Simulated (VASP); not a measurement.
# CaMg (Pmma) in VASP: notebook

CaMg is run at these levels: PBEsol; tasks: single point.

All numbers are computed with VASP 6.6.1; they aren't measurements. Logs are shortened: lines on timing, memory, paths and dates and some standing lists are left out, and cuts for length are marked.

### Step 1. The cell of the first run

The structure is orthorhombic, space group Pmma (No. 51). Conventional cell: a = 5.507 Å, b = 3.783 Å, c = 5.528 Å, α = 90.00°, β = 90.00°, γ = 90.00°. Within 4.4 Å of Ca (site symmetry mm2) lie 8 Mg at 3.34 to 3.36 Å and 6 Ca at 3.78 to 3.94 Å. Within 4.4 Å of Mg (site symmetry mm2) lie 8 Ca at 3.34 to 3.36 Å and 6 Mg at 3.78 to 3.96 Å.

### Step 2. Single point, PBEsol

File INCAR:

```
PREC     = Accurate       # precision mode
ENCUT    = 520            # plane-wave cutoff, eV
EDIFF    = 1E-6           # SCF threshold, eV
ISMEAR   = -1             # smearing method
SIGMA    = 0.3            # smearing width, eV
LREAL    = False          # projectors in reciprocal space
LASPH    = True           # aspherical terms in the spheres
NELM     = 80             # most SCF steps
ALGO     = Normal         # electronic algorithm
ISIF     = 2              # what is computed and relaxed
LWAVE    = False          # write WAVECAR
LCHARG   = False          # write CHGCAR
GGA      = PS             # functional
NBANDS   = 20             # bands
```

File KPOINTS:

```
Automatic mesh
0
Gamma
  4 6 4
```

File POSCAR:

```
CaMg
1.0
    5.5073600904      0.0000000000      0.0000000000
    0.0000000000      3.7830914010      0.0000000000
    0.0000000000      0.0000000000      5.5283923238
Ca Mg
2 2
Direct
    0.7500000000      0.5000000000      0.7454300000
    0.2500000000      0.5000000000      0.2545700000
    0.7500000000      0.0000000000      0.2422880000
    0.2500000000      0.0000000000      0.7577120000
```

Potentials or basis: VASP PAW PBE potentials, release 64 (Ca_sv, Mg).

The run is started by

```
$ cat potpaw_PBE.64/Ca_sv/POTCAR potpaw_PBE.64/Mg/POTCAR > POTCAR
$ mpirun -np 1 vasp_std > vasp.out
```

OUTCAR:

```text
PREC = Accurate
   ENCUT = 520
   EDIFF = 1E-6
   ISMEAR = -1
   LREAL = False
   LASPH = True
   NELM = 80
   ISIF = 2
   GGA = PS

 ion  position               nearest neighbor table
   1  0.750  0.500  0.745-   3 3.34   3 3.34   4 3.34   4 3.34   4 3.34   4 3.34   3 3.36   3 3.36

   2  0.250  0.500  0.255-   4 3.34   4 3.34   3 3.34   3 3.34   3 3.34   3 3.34   4 3.36   4 3.36

   3  0.750  0.000  0.242-   1 3.34   1 3.34   2 3.34   2 3.34   2 3.34   2 3.34   1 3.36   1 3.36

   4  0.250  0.000  0.758-   2 3.34   2 3.34   1 3.34   1 3.34   1 3.34   1 3.34   2 3.36   2 3.36

  LATTYP: Found a simple orthorhombic cell.
 ALAT       =     3.7830914010
 B/A-ratio  =     1.4557829845
 C/A-ratio  =     1.4613425207

  Lattice vectors:

 A1 = (   0.0000000000,  -3.7830914010,   0.0000000000)
 A2 = (   5.5073600904,   0.0000000000,   0.0000000000)
 A3 = (   0.0000000000,   0.0000000000,   5.5283923238)

Analysis of symmetry for initial positions (statically):
=====================================================================
 Subroutine PRICEL returns:
 Original cell was already a primitive cell.

 Routine SETGRP: Setting up the symmetry group for a
 simple orthorhombic supercell.

 Subroutine GETGRP returns: Found  8 space group operations
 (whereof  4 operations were pure point group operations)
 out of a pool of  8 trial point group operations.

The static configuration has the point symmetry C_2h.
 The point group associated with its full space group is D_2h.

Analysis of symmetry for dynamics (positions and initial velocities):
=====================================================================
 Subroutine PRICEL returns:
 Original cell was already a primitive cell.

 Routine SETGRP: Setting up the symmetry group for a
 simple orthorhombic supercell.

 Subroutine GETGRP returns: Found  8 space group operations
 (whereof  4 operations were pure point group operations)
 out of a pool of  8 trial point group operations.

The dynamic configuration has the point symmetry C_2h.
 The point group associated with its full space group is D_2h.

 Subroutine INISYM returns: Found  8 space group operations
 (whereof  4 operations are pure point group operations),
 and found     1 'primitive' translations

[... 88 lines left out ...]
 SYSTEM =  unknown system
   PREC   = accura    normal or accurate (medium, high low for compatibility)
   ISTART =      0    job   : 0-new  1-cont  2-samecut
   ICHARG =      2    charge: 1-file 2-atom 10-const
   ISPIN  =      1    spin polarized calculation?
   LNONCOLLINEAR =      F non collinear calculations
   LSORBIT =      F    spin-orbit coupling
   LASPH  =      T    aspherical Exc in radial PAW
   ENCUT  =  520.0 eV  38.22 Ry    6.18 a.u.  10.24  7.03 10.28*2*pi/ulx,y,z
   NELM   =     80;   NELMIN=  2; NELMDL= -5     # of ELM steps
   EDIFF  = 0.1E-05   stopping-criterion for ELM
   LREAL  =      F    real-space projection
[... 7 lines left out ...]
   TEBEG  =    0.0;   TEEND  =   0.0 temperature during run
   PSTRESS=    0.0 pullay stress
   NELECT =      24.0000    total number of electrons
   NUPDOWN=      -1.0000    fix difference up-down
   EMIN   =  10.00;   EMAX   =-10.00  energy-range for DOS
   EFERMI =   0.00;   METHOD = LEGACY
   ISMEAR =    -1;   SIGMA  =   0.30  broadening in eV -4-tet -1-fermi 0-gaus
   EFERMI_NEDOS =   21; number of points for ismear=-14 and -15
   IALGO  =     38    algorithm
   IMIX   =      4    mixing-type and parameters
     AMIX     =   0.40;   BMIX     =  1.00
     AMIX_MAG =   1.60;   BMIX_MAG =  1.00
  volume/ion in A,a.u.               =      28.80       194.32
  Fermi-wavevector in a.u.,A,eV,Ry     =   0.970545  1.834063 12.816102  0.941957
  Thomas-Fermi vector in A             =   2.100688
   LORBIT       =      0    0 simple, 1 ext, 2 COOP (PROOUT), +10 PAW based schemes
   GGA     = PS    functional components
   LHFCALC =     F    Hartree Fock is set to
   AEXX    =    0.0000 exact exchange contribution
   IVDW    =     0    specifies the selected vdW correction
   LEPSILON=     F    determine dielectric tensor
   LRPA    =     F    only Hartree local field effects (RPA)
 non-spin polarized calculation
  energy-cutoff  :      520.00
  volume of cell :      115.18
 maximum number of plane-waves:      3132
 NGX is ok and might be reduce to    42
   NGX = 21   NGY = 15   NGZ = 21

 number of electron      24.0000001 magnetization

 Free energy of the ion-electron system (eV)
  ---------------------------------------------------
  ext. energy  EPLUGINS =         0.00000000
  ---------------------------------------------------
  free energy    TOTEN  =        -8.49277909 eV

  energy without entropy =       -7.59723973  energy(sigma->0) =       -8.04500941

 E-fermi :   2.4707     XC(G=0):  -8.4938

 val. band max:        2.4376790297   @ k =   0.0000   0.3333   0.5000
 cond. band min:       2.5734362753   @ k =   0.0000   0.0000   0.5000
 fundamental gap:      0.1357572456
 Fermi energy:         2.4706565673

 k-point     1 :       0.0000    0.0000    0.0000
  band No.  band energies     occupation
      1     -38.5790      2.00000
      2     -38.5685      2.00000
      3     -19.7262      2.00000
      4     -19.7254      2.00000
      5     -19.6493      2.00000
      6     -19.6482      2.00000
[... 541 lines left out ...]
     19       5.4286      0.00010
     20       5.4286      0.00010

 [... further k-points ...]

------------------------ aborting loop because EDIFF is reached ----------------------------------------

  FORCE on cell =-STRESS in cart. coord.  units (eV):
  Direction    XX          YY          ZZ          XY          YZ          ZX
  --------------------------------------------------------------------------------------
  -------------------------------------------------------------------------------------
  Total        1.0869907      1.4183323      0.9371707      0.0000000      0.0000000      0.0000000
  in kB       15.1198420     19.7287423     13.0358730      0.0000000      0.0000000      0.0000000
  external PRESSURE =      15.9614858 kB  Pullay stress =       0.0000000 kB

 VOLUME and BASIS-vectors are now :
 -----------------------------------------------------------------------------
  energy-cutoff  :      520.00
  volume of cell :      115.18
      direct lattice vectors                 reciprocal lattice vectors
     5.507360090  0.000000000  0.000000000     0.181575198  0.000000000  0.000000000
     0.000000000  3.783091401  0.000000000     0.000000000  0.264334084  0.000000000
     0.000000000  0.000000000  5.528392324     0.000000000  0.000000000  0.180884413

 POSITION                                       TOTAL-FORCE (eV/Angst)
 -----------------------------------------------------------------------------------
      4.13052      1.89155      4.12103        -0.000000      0.000000     -0.011948
      1.37684      1.89155      1.40736         0.000000      0.000000      0.011948
      4.13052      0.00000      1.33946        -0.000000      0.000000      0.018639
      1.37684      0.00000      4.18893        -0.000000      0.000000     -0.018639
 -----------------------------------------------------------------------------------
    total drift:                                0.000000      0.000000      0.000000

  FREE ENERGIE OF THE ION-ELECTRON SYSTEM (eV)
  ---------------------------------------------------
  free  energy   TOTEN  =        -8.4927790867 eV

  energy  without entropy=       -7.5972397278  energy(sigma->0) =       -8.04500941
```

OSZICAR:

```text
N       E                     dE             d eps       ncg     rms          rms(c)
DAV:   1     0.177057996506E+03    0.17706E+03   -0.11146E+04  1440   0.104E+03
DAV:   2     0.241211662524E+01   -0.17465E+03   -0.17195E+03  1516   0.296E+02
DAV:   3    -0.808037649389E+01   -0.10492E+02   -0.10304E+02  2700   0.515E+01
DAV:   4    -0.860236367804E+01   -0.52199E+00   -0.51898E+00  1948   0.117E+01
DAV:   5    -0.862898565649E+01   -0.26622E-01   -0.26611E-01  2196   0.182E+00    0.374E+00
DAV:   6    -0.852309024878E+01    0.10590E+00   -0.17868E-01  1868   0.248E+00    0.233E+00
DAV:   7    -0.849575911825E+01    0.27331E-01   -0.14026E-01  1868   0.235E+00    0.363E-01
DAV:   8    -0.849280804505E+01    0.29511E-02   -0.12020E-02  1780   0.858E-01    0.398E-02
DAV:   9    -0.849281184926E+01   -0.38042E-05   -0.11015E-03  2408   0.172E-01    0.345E-02
DAV:  10    -0.849278072852E+01    0.31121E-04   -0.19024E-04  1836   0.109E-01    0.516E-03
DAV:  11    -0.849277893646E+01    0.17921E-05   -0.91250E-06  2088   0.156E-02    0.375E-03
DAV:  12    -0.849277908674E+01   -0.15028E-06   -0.68229E-07  1188   0.531E-03
   1 F= -.84927791E+01 E0= -.80450094E+01  d E =-.895539E+00
```

stdout:

```text
POSCAR found type information on POSCAR CaMg
 POSCAR found :  2 types and       4 ions
 scaLAPACK will be used
 -----------------------------------------------------------------------------
|                                                                             |
|                                                                             |
|     You enforced a specific xc type in the INCAR file but a different       |
|     I HOPE YOU KNOW WHAT YOU ARE DOING!                                     |
|                                                                             |
 -----------------------------------------------------------------------------

 LDA part: xc-table for (Slater+PW92), standard interpolation
 POSCAR, INCAR and KPOINTS ok, starting setup
 FFT: planning ... GRIDC
 FFT: planning ... GRID_SOFT
 FFT: planning ... GRID
 WAVECAR not read
 entering main loop
```

Run time: 48 s. Hardware: 1 thread of Intel Xeon Platinum 8488C (Sapphire Rapids), shared host; peak memory 0.25 GiB.

What came out:

| Property | Result |
| --- | --- |
| Free energy | -8.4928 eV |
| Pressure | 1.6 GPa |
| Largest force | 0.019 eV/Å |
| Band gap on the k mesh | zero (bands 12 and 13 overlap by 0.66 eV) |

Forces in eV/Å, atoms in the order of the input:
```
Ca   0.000  0.000 -0.012
Ca   0.000  0.000  0.012
Mg   0.000  0.000  0.019
Mg   0.000  0.000 -0.019
```

Caveat: so wide a smearing shifts energies and pressures; the PAW data sets were made with another functional, which shifts forces and pressure a little.

### Step 3. Single point, PBEsol

This run uses another cell than the first one, of 29.63 Å³/atom.

File INCAR:

```
SYSTEM = CaMg
PREC = Accurate
ENCUT = 520
EDIFF = 1E-7
ISMEAR = -1
SIGMA = 0.3
LREAL = .FALSE.
LASPH = .TRUE.
NELM = 60
ALGO = Normal
ISIF = 2
LWAVE = .FALSE.
LCHARG = .FALSE.
GGA = PS
NBANDS = 20
```

File KPOINTS:

```
regular mesh
0
G
  4 6 4
  0 0 0
```

File POSCAR:

```
CaMg
1.0
    5.5600653033      0.0000000000      0.0000000000
    0.0000000000      3.8192954324      0.0000000000
    0.0000000000      0.0000000000      5.5812988142
Ca Mg
2 2
Direct
    0.7500000000      0.5000000000      0.7454300000
    0.2500000000      0.5000000000      0.2545700000
    0.7500000000      0.0000000000      0.2422880000
    0.2500000000      0.0000000000      0.7577120000
```

Potentials or basis: VASP PAW PBE potentials, release 64 (Ca_sv, Mg).

The run is started by

```
$ cat potpaw_PBE.64/Ca_sv/POTCAR potpaw_PBE.64/Mg/POTCAR > POTCAR
$ mpirun -np 1 vasp_std > vasp.out
```

It took 62 s on 1 thread of Intel Xeon Platinum 8488C (Sapphire Rapids), shared host; peak memory 0.26 GiB.

Results (log left out):

| Quantity | Value |
| --- | --- |
| Free energy | -8.5174 eV |
| Pressure | 0.7 GPa |
| Largest force | 0.017 eV/Å |
| Band gap on the k mesh | zero (bands 12 and 13 overlap by 0.64 eV) |

Forces in eV/Å, atoms in the order of the input:
```
Ca   0.000  0.000 -0.010
Ca   0.000  0.000  0.010
Mg   0.000  0.000  0.017
Mg   0.000  0.000 -0.017
```

Stress tensor (GPa, compression positive):
```
0.66 0.00 0.00
0.00 1.09 0.00
0.00 0.00 0.46
```

Levels at points of the mesh, in eV from the Fermi level:
| k point | band 8 | band 9 | band 10 | band 11 | band 12 | band 13 | band 14 | band 15 | band 16 | band 17 |
| --- | --- | --- | --- | --- | --- | --- | --- | --- | --- | --- |
| (0.00, 0.00, 0.00) | -22.17 | -5.28 | -1.99 | -0.40 | -0.37 | 0.25 | 0.97 | 1.03 | 3.10 | 3.10 |
| (0.50, 0.00, 0.00) | -22.18 | -4.01 | -4.01 | 0.13 | 0.13 | 0.15 | 0.15 | 2.19 | 2.19 | 3.08 |
| (0.00, 0.50, 0.00) | -22.18 | -2.85 | -2.43 | -0.36 | -0.35 | -0.33 | 1.59 | 1.86 | 2.27 | 2.28 |
| (0.50, 0.50, 0.00) | -22.21 | -2.08 | -2.08 | -1.19 | -1.19 | 0.60 | 0.60 | 2.11 | 2.11 | 2.40 |
| (0.00, 0.00, 0.50) | -22.18 | -4.05 | -3.98 | 0.10 | 0.16 | 0.16 | 0.20 | 2.13 | 2.20 | 3.07 |
| (0.50, 0.00, 0.50) | -22.18 | -3.03 | -3.03 | -2.53 | -2.53 | 1.78 | 1.78 | 2.28 | 2.28 | 2.58 |
| (0.00, 0.50, 0.50) | -22.21 | -2.14 | -2.03 | -1.22 | -1.17 | 0.60 | 0.60 | 2.11 | 2.15 | 2.33 |
| (0.50, 0.50, 0.50) | -22.18 | -1.86 | -1.86 | -0.29 | -0.29 | -0.23 | -0.23 | 0.38 | 0.38 | 2.86 |

Caveat: so wide a smearing shifts energies and pressures; the PAW data sets were made with another functional, which shifts forces and pressure a little.

The gap in the log of VASP goes by the Fermi energy; the results here count the filled bands.